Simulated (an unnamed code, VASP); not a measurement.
# GaP in two plane-wave programs, part 2 of 2

One calculation is typed for both programs; each brings its own data sets. How far apart do they land? The cell is taken from a series of runs on this material, whose earlier steps may have relaxed, scaled, displaced or heated it; both programs get it as it stands.

VASP 6.6.1 and the unnamed code.

So far: Starting point; VASP: zone-centre phonons, PBE.

## 3. The unnamed code: zone-centre phonons, PBE

Level of this step: the unnamed code beside VASP: Kohn-Sham DFT, plane waves, PBE (unnamed code).

The unnamed code runs on its PAW soft_1 files.

The same cell, functional and mesh now go to the unnamed code, which takes its cutoff from its data sets.

Input file input.yaml:

```yaml
crystal:
  lattice:
    - [-0.0564842417, 2.6996137797, 2.7977779238]
    - [2.6996137797, -0.0564842417, 2.7977779238]
    - [2.643129538, 2.643129538, 0.0]
  atoms:
    - { symbol: P, position: [0.7471697674, 0.7471697674, 0.7528302326] }
    - { symbol: Ga, position: [0.0028302326, 0.0028302326, -0.0028302326] }
kpoints:
  mp_grid: { grid: [12, 12, 12] }
hamiltonian:
  xc: pbe
  pseudopotentials: { kind: paw, paw: { folder: soft_1 } }
scf:
  occupations: { method: fixed }
output:
  eigenvalues: true
phonons:
  method: dfpt
```

Run with:

```bash
> dft run input.yaml --threads 4 --pin off --max-ram 10240MiB --backend cpu --events-out ev --progress --plain --runs-dir out
```

Numbers of over 12 decimals in the logs are rounded to 6 here.

The program printed:

```text
zone centre: on kpoints.mp_grid the ground state, and the responses unless they are solved on pairs of k-points, stand on 476 of the mesh's 1728 k-points, reduced under 2 symmetry operations, with k and −k counted as one. Each operation leaves every solved displacement unchanged or reverses it
Engine: dft, aarch64-unknown-linux-gnu
Pseudopotentials: kind: paw
Pseudopotential: P, paw, valence charge 5, recommended cutoff 420 eV (normal), soft_1/P.paw
Pseudopotential: Ga, paw, valence charge 13, recommended cutoff 420 eV (normal), soft_1/Ga.paw
Functional definition: PBE
  parameter kappa = 0.804
  parameter beta = 0.066725
  exchange = pbe_x(kappa = kappa, mu = beta*pi^2/3)
  correlation = pbe_c(beta = beta)
Crystal: 2 atoms, lattice volume = 40.762 Å³
Basis set: ecut = 420 eV, 809 PW (Γ), exchange–correlation on 54×54×54 points (8 copies of the dense FFT grid, shifted against one another)
Bands: 13, of which v1, the nominal top of the filled ones, is band 9 counted from 1 (8 counted from 0)
Symmetry: 4 space group operations
k-points: 476 of 1728 (irreducible under 2 space group operations, time reversal used)
Non-local potential: P, projectors of the file, l = 0: 2, l = 1: 2, l = 2: 1
Non-local potential: Ga, projectors of the file, l = 0: 2, l = 1: 2, l = 2: 3, l = 3: 1
PAW form: soft (Blöchl's): semilocal exchange-correlation on the pseudo side does not see the compensation charge
PAW one-centre angular grid: P, 110 points (default); XC on 64 Gauss nodes
PAW one-centre angular grid: Ga, 590 points (default); XC on 64 Gauss nodes
Initial density: superposition of atomic densities (chi_scale 0.1, normalization cell, long waves kept (reshape's long-wave potential 0.00 eV rms))
Initial wavefunctions: pseudopotential atomic-orbital guess
Functional: x = pbe(κ = 0.804, μ = 0.219515), c = pbe(β = 0.066725)
SCF iter   1: F=—  HF=-4539.683531 eV  |F-HF|=—  |Δ(HF+E_count)|=         —  Δρ=4.61e-2  dr2=7.01e-1  ethr=3.10e-3  ⟨swp⟩=5.0  Hψ=33330  notcnv=0  defer=940
preconditioner: auto → none  [insulator: Δε(μ)=1.501 eV  Ē_g=15.303 eV  n_scr=14 (ndim 8)  ℏωp=24.7 eV  f_vac=0.000  ε∞_Penn≈3.6]
SCF iter   2: F=—  HF=-4539.542382 eV  |F-HF|=—  |Δ(HF+E_count)|=   1.41e-1  Δρ=2.15e-2  dr2=1.02e-1  ethr=3.10e-3  ⟨swp⟩=2.1  Hψ=11515  notcnv=0  defer=885
SCF iter   3: F=—  HF=-4539.538969 eV  |F-HF|=—  |Δ(HF+E_count)|=   3.41e-3  Δρ=5.66e-3  dr2=1.24e-2  ethr=5.65e-4  ⟨swp⟩=3.0  Hψ=11432  notcnv=0  defer=944
SCF iter   4: F=—  HF=-4539.535808 eV  |F-HF|=—  |Δ(HF+E_count)|=   3.16e-3  Δρ=2.20e-3  dr2=8.10e-4  ethr=6.91e-5  ⟨swp⟩=2.3  Hψ=11603  notcnv=0  defer=949
SCF iter   5: F=—  HF=-4539.535401 eV  |F-HF|=—  |Δ(HF+E_count)|=   4.07e-4  Δρ=4.42e-4  dr2=3.25e-5  ethr=4.50e-6  ⟨swp⟩=2.0  Hψ=11426  notcnv=0  defer=952
SCF iter   6: F=—  HF=-4539.535420 eV  |F-HF|=—  |Δ(HF+E_count)|=   1.86e-5  Δρ=4.13e-5  dr2=4.34e-7  ethr=1.81e-7  ⟨swp⟩=2.1  Hψ=8247  notcnv=0  defer=587
SCF iter   7: F=—  HF=-4539.535420 eV  |F-HF|=—  |Δ(HF+E_count)|=   3.95e-7  Δρ=8.17e-6  dr2=2.15e-8  ethr=2.41e-9  ⟨swp⟩=2.0  Hψ=10423  notcnv=0  defer=194
SCF iter   8: F=—  HF=-4539.535420 eV  |F-HF|=—  |Δ(HF+E_count)|=   2.37e-8  Δρ=1.86e-6  dr2=1.21e-9  ethr=1.19e-10  ⟨swp⟩=3.0  Hψ=10643  notcnv=0  defer=194
SCF iter   9: F=-4539.535420 eV  HF=-4539.535420 eV  |F-HF|=5.46e-12  |Δ(HF+E_count)|=   2.94e-9  Δρ=2.44e-7  dr2=1.52e-11  ethr=1.00e-12  ⟨swp⟩=10.0  Hψ=46264  notcnv=0
SCF 1 converged in 9 iterations: F = -4539.535420 eV  dr2 = 1.52e-11
  greatest PAW one-centre occupation: 0.994 electrons in one spin orbital (limit 2), on the Ga atom at site 1 (counted from 0), in its partial waves of l = 2
DFPT response loops at Γ: preconditioner auto → none (the input reference at scf.mixing.eps_inf says where Resta's filter doesn't serve); β = 0.50; Broyden in place of MSR1
SCF converged after 9 iterations
Free energy (F): -4539.535420 eV
Harris-Foulkes:  -4539.535420 eV  (|F-HF|=5.46e-12)
Internal energy: -4539.535420 eV  (E = F + TS)
E sigma→0 (E₀):  -4539.535420 eV
Fermi energy:    7.239708 eV
--- Per-component energies (eV) ---
  E_band       = -59.679381
  E_kinetic    = 180.606614
  E_local      = -1680.096252  (includes V_loc(G=0)·N_el)
  E_nonlocal   = -60.135953
  E_hartree    = 1016.332586
  E_xc         = -136.255006
  E_vxc        = -117.046673  (∫ρ·V_xc dr)
  E_paw        = -2550.214270  (= ΣΔE_a)
  E_vpaw       = -415.672219  (= ΣTr[D̂ρ^β])
  E_aug_tail   = -0.000220  (compensation charges beyond the density's cutoff)
  E_ewald      = -1309.772920
  E_smearing   = -0.000000  (= −TS)
  E_closure    = 0.000000  (closes the sum)
  Σ components = -4539.535420   (vs F -4539.535420, Δ=0.00e0)
--- Band table (eV; the first three rows and the last of 476) ---
  k-point 0: bands = [... 5 lower, -5.4508, 6.8285, 6.8869, 7.2397, 8.6786, 10.6143, 11.0090, 11.1193]
  k-point 1: bands = [... 5 lower, -5.3576, 6.1755, 6.7834, 6.8818, 9.1115, 10.7962, 11.1123, 11.3731]
  k-point 2: bands = [... 5 lower, -5.0843, 4.7376, 6.5411, 6.5546, 9.2067, 11.2199, 11.3982, 12.2500]
  k-point 475: bands = [... 5 lower, -2.6278, 0.1132, 4.2453, 4.7662, 8.5734, 9.3075, 17.4628, 17.6075]
--- Phonons (Γ-DFPT): 4 representative perturbations + reference, on 476 of 1728 k-points (Σ response iterations 12) ---
  k mesh reduced under 2 symmetry operations, with k and −k counted as one. Each operation leaves every solved displacement unchanged or reverses it
  ASR residual: 2.484e-4 → 0.000e0 eV/Å²; symmetrization residual: 9.681e-7 eV/Å²
  ASR residual per site (eV/Å²): 1.04e-4 2.48e-4
  Γ frequencies (cm⁻¹): 0.00 0.00 0.00 346.94 355.33 358.29
  non-analytic LO–TO correction: not included (Born effective charges unavailable; polar crystals: no LO–TO splitting at Γ)
```

It took 30 s on 4 threads of Arm Neoverse V1, shared host; peak memory 0.96 GiB.

In the SCF lines HF is the Harris–Foulkes energy and dr2 the Hartree energy of the density residual, in eV; the loop may stop once dr2 is under the threshold and the program's other checks hold. Hψ counts applications of the Hamiltonian.

## 4. Comparison

Known differences besides the potentials themselves: fixed occupations in the unnamed code, narrow Gaussian smearing in VASP; the cutoff is 420 eV in the unnamed code and 500 eV in VASP. Total energies have different zeros and are not compared.

Compared:

| quantity | unnamed code | VASP | difference |
| --- | --- | --- | --- |
| optical mode 1 (cm⁻¹) | 346.9 | 345.8 | +0.34 % |
| optical mode 2 (cm⁻¹) | 355.3 | 353.8 | +0.42 % |
| optical mode 3 (cm⁻¹) | 358.3 | 356.9 | +0.39 % |

Modes are paired by rising frequency, not by their patterns, so a pair may set unlike modes beside each other; they are those without the splitting of longitudinal modes.

## 5. Results

| Item | Value |
| --- | --- |
| r.m.s. difference of the optical zone-centre modes, each program's sorted by frequency (zone-centre phonons, PBE) | 1.4 cm⁻¹ |

What this shows: The r.m.s. difference of the optical zone-centre modes, each program's sorted by frequency is 1.4 cm⁻¹ (zone-centre phonons, PBE). How closely two codes agree says nothing of how well the functional describes the real material.

[Lines on the potential files, build, host, timing and source positions are cut from VASP's logs without a mark.]

[Logs are printed without paths, hosts, clocks, repeated set-up lines and the standing remarks that a program may print on its own settings, such as how far it seeks lower states.]

[Hosts, paths, dates, database ids (printed as entryN), source tags and the programs' standing remarks are cut or masked in the printed files.]

[VASP runs that did not converge can be left out without a line of their own.]
